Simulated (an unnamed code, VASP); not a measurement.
# CaSe: VASP beside the unnamed code

Aim: how closely do two programs agree when they are given the same cell, functional and k mesh? The cell comes out of the VASP series on this material, whose earlier steps may have relaxed, scaled or displaced it; both programs get it as it stands.

Program: the unnamed code. Level of theory: plane waves, with VASP 6.6.1 beside it; relaxation of cell and atoms at LDA. Results are calculated unless marked as measured.

## (1) The starting structure

Symmetry: Fm-3m, No. 225, cubic system. Conventional cell: a = 5.801 Å, b = 5.801 Å, c = 5.801 Å, α = 90.00°, β = 90.00°, γ = 90.00°. Nearest to Se lie 6 Ca at 2.90 Å. Nearest to Ca lie 6 Se at 2.90 Å. Farther neighbours and most contacts between anions are not listed.

## (2) VASP: relaxation of cell and atoms, LDA

The relaxed volume is the usual yardstick between codes: its relative difference is about their pressure difference at one cell divided by the bulk modulus.

Lines of VASP's logs that name or quote its potential files are left out.

Contents of INCAR:

```
SYSTEM = CaSe
PREC = Accurate
ENCUT = 450
EDIFF = 1E-06
NELM = 100
ISMEAR = 0
SIGMA = 0.03
LREAL = .FALSE.
ALGO = Normal
GGA = CA
NBANDS = 14
LORBIT = 11
LWAVE = .FALSE.
LCHARG = .FALSE.
KPAR = 4
IBRION = 2
NSW = 50
ISIF = 3
EDIFFG = -0.006
```

Contents of POSCAR:

```
CaSe
1.0
    0.0000000000      2.9003081780      2.9003081780
    2.9003081780      0.0000000000      2.9003081780
    2.9003081780      2.9003081780      0.0000000000
Se Ca
1 1
Direct
    0.5000000000      0.5000000000      0.5000000000
    0.0000000000      0.0000000000      0.0000000000
```

Contents of KPOINTS:

```
Automatic mesh
0
Gamma
6 6 6
0 0 0
```

The projector-augmented-wave data sets are Se and Ca_sv (LDA family, release 64).

Started as:

```bash
mpirun -np 4 vasp_std
```

Numbers of over 12 decimals in the logs are rounded to 6 here.

Output:

```text
[banner, memory and clock lines left out]
running    4 mpi-ranks, on    1 nodes
 distrk:  each k-point on    1 cores,    4 groups
 distr:  one band on    1 cores,    1 groups

 POSCAR found type information on POSCAR SeCa
 POSCAR found :  2 types and       2 ions
 LDA part: xc-table for (Slater(with rela. corr.)+CA(PZ))
 , standard interpolation
 POSCAR, INCAR and KPOINTS ok, starting setup
 FFT: planning ... GRIDC
 FFT: planning ... GRID_SOFT
 FFT: planning ... GRID
 WAVECAR not read
 entering main loop
       N       E                     dE             d eps       ncg     rms          rms(c)
DAV:   1     0.977370585134E+02    0.97737E+02   -0.70330E+03   448   0.952E+02
DAV:   2    -0.649079965790E+01   -0.10423E+03   -0.99802E+02   556   0.246E+02
DAV:   3    -0.105846010130E+02   -0.40938E+01   -0.40615E+01   606   0.469E+01
DAV:   4    -0.107745237154E+02   -0.18992E+00   -0.18985E+00   612   0.890E+00
DAV:   5    -0.107760900876E+02   -0.15664E-02   -0.15663E-02   594   0.889E-01    0.441E+00
DAV:   6    -0.106144617462E+02    0.16163E+00   -0.21446E-01   532   0.243E+00    0.261E+00
DAV:   7    -0.105839012854E+02    0.30560E-01   -0.89825E-02   614   0.200E+00    0.767E-01
DAV:   8    -0.105821502349E+02    0.17511E-02   -0.75132E-03   556   0.752E-01    0.812E-02
DAV:   9    -0.105821063963E+02    0.43839E-04   -0.47717E-04   548   0.234E-01    0.467E-02
DAV:  10    -0.105821188627E+02   -0.12466E-04   -0.75861E-05   590   0.562E-02    0.168E-02
DAV:  11    -0.105821206893E+02   -0.18265E-05   -0.11629E-05   502   0.370E-02    0.474E-03
DAV:  12    -0.105821206525E+02    0.36827E-07   -0.36926E-07   308   0.683E-03
   1 F= -.10582121E+02 E0= -.10582121E+02  d E =-.105821E+02
 curvature:   0.00 expect dE= 0.000E+00 dE for cont linesearch  0.000E+00
 trial: gam= 0.00000 g(F)=  0.324E-60 g(S)=  0.254E-06 ort = 0.000E+00 (trialstep = 0.100E+01)
 search vector abs. value=  0.255E-06
 reached required accuracy - stopping structural energy minimisation
```

From OUTCAR (step 2):

```text
ion  position               nearest neighbor table
   1  0.500  0.500  0.500-   2 2.90   2 2.90   2 2.90   2 2.90   2 2.90   2 2.90
   2  0.000  0.000  0.000-   1 2.90   1 2.90   1 2.90   1 2.90   1 2.90   1 2.90

  LATTYP: Found a face centered cubic cell.
 ALAT       =     5.8006163560

 Subroutine GETGRP returns: Found 48 space group operations
 (whereof 48 operations were pure point group operations)

The static configuration has the point symmetry O_h .

 Found     16 irreducible k-points:

   k-points           NKPTS =     16   k-points in BZ     NKDIM =     16   number of bands    NBANDS=     14

   dimension x,y,z NGX =    28 NGY =   28 NGZ =   28
   dimension x,y,z NGXF=    56 NGYF=   56 NGZF=   56

   ENCUT  =  450.0 eV  33.07 Ry    5.75 a.u.   7.09  7.09  7.09*2*pi/ulx,y,z

   NELECT =      16.0000    total number of electrons

 k-points in reciprocal lattice and weights: Automatic mesh
   0.00000000  0.00000000  0.00000000       0.005
   0.16666667  0.00000000  0.00000000       0.037
   0.33333333  0.00000000  0.00000000       0.037
   0.50000000  0.00000000  0.00000000       0.019
   0.16666667  0.16666667  0.00000000       0.028
   0.33333333  0.16666667  0.00000000       0.111
   0.50000000  0.16666667  0.00000000       0.111
  -0.33333333  0.16666667  0.00000000       0.111
  -0.16666667  0.16666667  0.00000000       0.056
[...]
-0.33333333  0.33333333  0.16666667       0.111
  -0.33333333  0.50000000  0.16666667       0.056

 average (electrostatic) potential at core
       1 -59.9932       2 -45.2831

 E-fermi :   2.9524

 k-point     1 :       0.0000    0.0000    0.0000
  band No.  band energies     occupation
    ...
      4     -17.6344      2.00000
      5      -9.2697      2.00000
      6       2.7809      2.00000
      7       2.7809      2.00000
      8       2.7809      2.00000
      9       6.2119      0.00000
     10       6.2921      0.00000
     11       6.2921      0.00000
     12       6.2921      0.00000
     13       6.9626      0.00000
    ...

 k-point     2 :       0.1667    0.0000    0.0000
  band No.  band energies     occupation
    ...
      4     -17.6370      2.00000
      5      -9.0802      2.00000
      6       1.4849      2.00000
      7       2.3263      2.00000
      8       2.3263      2.00000
      9       6.2773      0.00000
     10       6.6816      0.00000
     11       6.6816      0.00000
     12       7.7211      0.00000
     13       7.7451      0.00000
    ...

 k-point     3 :       0.3333    0.0000    0.0000
  band No.  band energies     occupation
    ...
      4     -17.6421      2.00000
      5      -8.6680      2.00000
      6      -0.1381      2.00000
      7       1.6758      2.00000
      8       1.6758      2.00000
      9       6.6144      0.00000
     10       7.5767      0.00000
     11       7.5767      0.00000
     12       9.0004      0.00000
     13       9.3460      0.00000
    ...

  Total        0.0018753      0.0018753      0.0018753      0.0000000      0.0000000     -0.0000000
  in kB        0.0615782      0.0615782      0.0615782      0.0000000      0.0000000     -0.0000000
  external PRESSURE =       0.0615782 kB  Pullay stress =       0.0000000 kB

  energy-cutoff  :      450.00
  volume of cell :       48.79
      direct lattice vectors                 reciprocal lattice vectors
     0.000000000  2.900308178  2.900308178    -0.172395473  0.172395473  0.172395473
     2.900308178  0.000000000  2.900308178     0.172395473 -0.172395473  0.172395473
     2.900308178  2.900308178  0.000000000     0.172395473  0.172395473 -0.172395473

 POSITION                                       TOTAL-FORCE (eV/Angst)
 -----------------------------------------------------------------------------------
      2.90031      2.90031      2.90031         0.000000      0.000000      0.000000
      0.00000      0.00000      0.00000        -0.000000     -0.000000     -0.000000
 -----------------------------------------------------------------------------------
    total drift:                                0.000000      0.000000      0.000000

  FREE ENERGIE OF THE ION-ELECTRON SYSTEM (eV)
  ---------------------------------------------------
  free  energy   TOTEN  =       -10.5821206525 eV

  energy  without entropy=      -10.5821206525  energy(sigma->0) =      -10.58212065

 reached required accuracy - stopping structural energy minimisation

 total charge
# of ion       s       p       d       tot
------------------------------------------
    1        1.436   2.505   0.006   3.948
    2        2.037   5.850   0.275   8.162
--------------------------------------------------
tot          3.473   8.355   0.281  12.110

[... 3 further parts left out ...]
```

The run keeps the 48 symmetry operations of its start, so it cannot find a distortion of lower symmetry.

## (3) the unnamed code: relaxation of cell and atoms, LDA

The unnamed code runs on its default PAW (the set named soft_2) files.

The same cell, functional (in two slightly different forms), mesh and smearing now go to the unnamed code, which takes its cutoff from its data sets.

Contents of input.yaml:

```yaml
crystal:
  lattice:
    - [0.0, 2.900308178, 2.900308178]
    - [2.900308178, 0.0, 2.900308178]
    - [2.900308178, 2.900308178, 0.0]
  atoms:
    - { symbol: Se, position: [0.5, 0.5, 0.5] }
    - { symbol: Ca, position: [0.0, 0.0, 0.0] }
hamiltonian:
  xc: lda
  pseudopotentials: { kind: paw }
kpoints:
  mp_grid: { grid: [6, 6, 6] }
scf:
  occupations: { method: gaussian, width: 0.03 }
relax:
  f_tol: 0.01
  max_steps: 60
  cell: { stress_tol: 0.05 }
output:
  forces: true
  stress: true
```

Started as:

```bash
dft run input.yaml --threads 4 --pin off --max-ram 9216MiB --backend cpu --events-out ev --progress --plain --runs-dir out
```

Output:

```text
Engine: dft, aarch64-unknown-linux-gnu
Pseudopotentials: kind: paw
Pseudopotential: Se, paw, valence charge 16, recommended cutoff 420 eV (normal), Se.paw
Pseudopotential: Ca, paw, valence charge 10, recommended cutoff 420 eV (normal), Ca.paw
Functional definition: SPW92
  exchange = slater_x
  correlation = pw_c
Crystal: 2 atoms, lattice volume = 48.794 Å³
Basis set: ecut = 420 eV, 941 PW (Γ)
Bands: 17, of which v1, the nominal top of the filled ones, is band 13 counted from 1 (12 counted from 0)
Symmetry: 48 space group operations
Space group: Fm-3m (ITA 225), of the structure as read, at distance tolerance 3.7e-5 Å
k-points: 16 of 216
Non-local potential: Se, projectors of the file, l = 0: 2, l = 1: 2, l = 2: 3, l = 3: 1
Non-local potential: Ca, projectors of the file, l = 0: 3, l = 1: 2, l = 2: 2
PAW form: soft (Blöchl's): semilocal exchange-correlation on the pseudo side does not see the compensation charge
PAW frozen core: Se, regenerated for the run's functional, and the local potential with it (the file was generated under x = pbe(κ = 0.804, μ = 0.219515), c = pbe(β = 0.066725))
PAW frozen core: Ca, regenerated for the run's functional, and the local potential with it (the file was generated under x = pbe(κ = 0.804, μ = 0.219515), c = pbe(β = 0.066725))
PAW one-centre angular grid: Se, 590 points (default); XC on 64 Gauss nodes
PAW one-centre angular grid: Ca, 110 points (default); XC on 64 Gauss nodes
Initial density: superposition of atomic densities (neutral atoms: chi_scale 0, normalization atom), corrected by the library's trained network
Initial wavefunctions: pseudopotential atomic-orbital guess
Functional: x = slater, c = lda
SCF iter   1: F=—  HF=-7160.091661 eV  |F-HF|=—  |Δ(HF+E_count)|=         —  Δρ=4.87e-3  dr2=5.56e-3  ethr=1.77e-3  ⟨swp⟩=6.8  Hψ=1556  notcnv=0
preconditioner: auto → none  [insulator: Δε(μ)=1.718 eV  Ē_g=9.046 eV  σ=0.030 eV  W_gap=1.00  n_scr=14 (ndim 8)  ℏωp=15.0 eV  f_vac=0.000  D(μ)=0.00/eV (n_scr^D=0)  ε∞_Penn≈3.8]
SCF iter   2: F=—  HF=-7160.090543 eV  |F-HF|=—  |Δ(HF+E_count)|=   1.12e-3  Δρ=2.28e-3  dr2=1.25e-3  ethr=2.14e-5  ⟨swp⟩=2.8  Hψ=584  notcnv=0
SCF iter   3: F=—  HF=-7160.090519 eV  |F-HF|=—  |Δ(HF+E_count)|=   2.44e-5  Δρ=7.42e-4  dr2=3.22e-4  ethr=4.79e-6  ⟨swp⟩=2.0  Hψ=376  notcnv=0
SCF iter   4: F=—  HF=-7160.090398 eV  |F-HF|=—  |Δ(HF+E_count)|=   1.21e-4  Δρ=1.52e-4  dr2=3.91e-6  ethr=1.24e-6  ⟨swp⟩=3.0  Hψ=501  notcnv=0
SCF iter   5: F=—  HF=-7160.090401 eV  |F-HF|=—  |Δ(HF+E_count)|=   2.85e-6  Δρ=1.42e-5  dr2=2.98e-8  ethr=1.51e-8  ⟨swp⟩=1.1  Hψ=287  notcnv=0
SCF iter   6: F=-7160.090401 eV  HF=-7160.090401 eV  |F-HF|=1.35e-9  |Δ(HF+E_count)|=   1.17e-9  Δρ=3.39e-6  dr2=2.92e-9  ethr=1.15e-10  ⟨swp⟩=2.0  Hψ=946  notcnv=0
SCF 1 converged in 6 iterations: F = -7160.090401 eV  dr2 = 2.92e-9
  greatest PAW one-centre occupation: 1.000 electrons in one spin orbital (limit 2), on the Se atom at site 0 (counted from 0), in its partial waves of l = 2
relax step   1: F+E_penalty+E_count = -7160.09040061 eV  Δ(F+E_penalty+E_count) = +0.000e0 eV  max|allowed force component| = 4.707e-29 eV/Å  Δτ_max = 0.0000 Å  P = -0.265 GPa  Ω = 48.794 Å³  (6 SCF iters, dr2 threshold 1.00e-7 eV, accepted)
[...]
relax step   2: F+E_penalty+E_count = -7160.09057213 eV  Δ(F+E_penalty+E_count) = -1.715e-4 eV  max|allowed force component| = 3.629e-29 eV/Å  Δτ_max = 0.0000 Å  P = +0.141 GPa  Ω = 48.447 Å³  energy of the carried Pulay correction = +3.489e-5 eV  (4 SCF iters, dr2 threshold 1.76e-7 eV, accepted)
[...]
relax step   3: F+E_penalty+E_count = -7160.09061251 eV  Δ(F+E_penalty+E_count) = -4.038e-5 eV  max|allowed force component| = 6.705e-30 eV/Å  Δτ_max = 0.0000 Å  P = -0.001 GPa  Ω = 48.567 Å³  energy of the carried Pulay correction = +2.278e-5 eV  (4 SCF iters, dr2 threshold 5.00e-8 eV, accepted)
[...]
relax step   4: F+E_penalty+E_count = -7160.09058932 eV  Δ(F+E_penalty+E_count) = +2.319e-5 eV  max|allowed force component| = 6.409e-30 eV/Å  Δτ_max = 0.0000 Å  P = -0.001 GPa  Ω = 48.567 Å³  stress off target by 1.09e-3 GPa  SCF on the basis re-selected at this cell (its energy is not comparable with the rows above)  (4 SCF iters)
basis re-selected at this cell: Δ(F+E_penalty+E_count) = +2.319e-5 eV, ΔP = -0.000 GPa vs the last step (what re-selecting the basis moved, of the pressure what is left beyond the Pulay correction that the steps carried, after the strain that the cell walked since its last selection, with what the two solves' SCF thresholds leave and, on support functions, any second-order correction that the steps lacked; it is no m [...]
SCF converged after 4 iterations
Free energy (F): -7160.090589 eV
Harris-Foulkes:  -7160.090589 eV  (|F-HF|=1.82e-12)
Internal energy: -7160.090589 eV  (E = F + TS)
E sigma→0 (E₀):  -7160.090589 eV
Fermi energy:    8.423467 eV
--- Per-component energies (eV) ---
  E_band       = -499.573199
  E_kinetic    = 400.146609
  E_local      = -3132.621440  (includes V_loc(G=0)·N_el)
  E_nonlocal   = -523.295983
  E_hartree    = 1439.363487
  E_xc         = -241.110831
  E_vxc        = -271.503979  (∫ρ·V_xc dr)
  E_paw        = -2642.496352  (= ΣΔE_a)
  E_vpaw       = 148.975192  (= ΣTr[D̂ρ^β])
  E_aug_tail   = -0.000622  (compensation charges beyond the density's cutoff)
  E_ewald      = -2462.575985
  E_core_change = 2.500528  (= ΣΔE_core)
  E_smearing   = -0.000000  (= −TS)
  E_closure    = -0.000000  (closes the sum)
  Σ components = -7160.090589   (vs F -7160.090589, Δ=0.00e0)
--- Forces (eV/Å), atoms counted from 1 ---
  atom   1  Se     0.00000000    -0.00000000     0.00000000
  atom   2  Ca    -0.00000000     0.00000000    -0.00000000
  max |Σ_I F_I| component: 1.24e-29 eV/Å
--- Stress (GPa, compression-positive) ---
       -0.001091      -0.000000      -0.000000
       -0.000000      -0.001091      -0.000000
       -0.000000      -0.000000      -0.001091
  P = ⅓ Tr σ = -0.0011 GPa (-0.011 kbar)
--- Relaxed structure (3 steps of the walk, 3 accepted, 1 SCFs on fresh bases) ---
  F+E_penalty+E_count = -7160.09058932 eV   max|allowed force component| = 6.409e-30 eV/Å   (the final SCF, on the basis selected at the relaxed cell)
  cell:  # Å, volume = 48.5670 Å³
    - [0, 2.895812, 2.895812]
    - [2.895812, 0, 2.895812]
    - [2.895812, 2.895812, 0]
  atoms:
    - { symbol: Se, position: [0.5, 0.5, 0.5] }
    - { symbol: Ca, position: [0, 0, 0] }
```

The job ended after 2.5 s (4 threads of Arm Neoverse V1, shared host; peak memory 0.35 GiB; 4 s of CPU time).

## (4) Differences

Known differences besides the PAW data sets themselves: the two LDA forms differ slightly; both relaxations stop at a tolerance, which leaves soft axes loose, and VASP keeps its plane-wave basis; the data sets hold 26 valence electrons in the unnamed code (default PAW (the set named soft_2) files) and 16 in VASP; the cutoff is 420 eV in the unnamed code and 450 eV in VASP; the unnamed code makes its cores anew for this functional, VASP keeps those of its LDA data sets; the unnamed code adds a Pulay correction to the stress that steers its cell, VASP none. Total energies have different zeros and are not compared.

The two programs side by side:

```
                                         quantity  unnamed  VASP  difference
                                      volume (Å³)   48.57  48.79     -0.46 %
edge a after relaxation, in the typed setting (Å)   4.095  4.102     -0.16 %
```

The walks stopped with 0.00 GPa left in the unnamed code and 0.01 GPa in VASP; each walk ends within a tolerance, so the volume difference is uncertain by about these residues over the bulk modulus, most in soft cells.

## (5) Results

| Quantity | Value |
| --- | --- |
| difference in volume (relaxation of cell and atoms, LDA) | -0.46 % |

What this shows: The difference in volume is -0.46 % (relaxation of cell and atoms, LDA), within the 1.2 % picked in this series as the mark of a large difference, as far as the stopping tolerances let one tell. Differences of this kind measure data sets and numerical settings, not the functional's error against experiment.

[Lines on the potential files, build, host, timing and source positions are cut from VASP's logs without a mark.]

[Logs are printed without paths, hosts, clocks, repeated set-up lines and the standing remarks that a program may print on its own settings, such as how far it seeks lower states.]

[Hosts, paths, dates, database ids (printed as entryN), source tags and the programs' standing remarks are cut or masked in the printed files.]
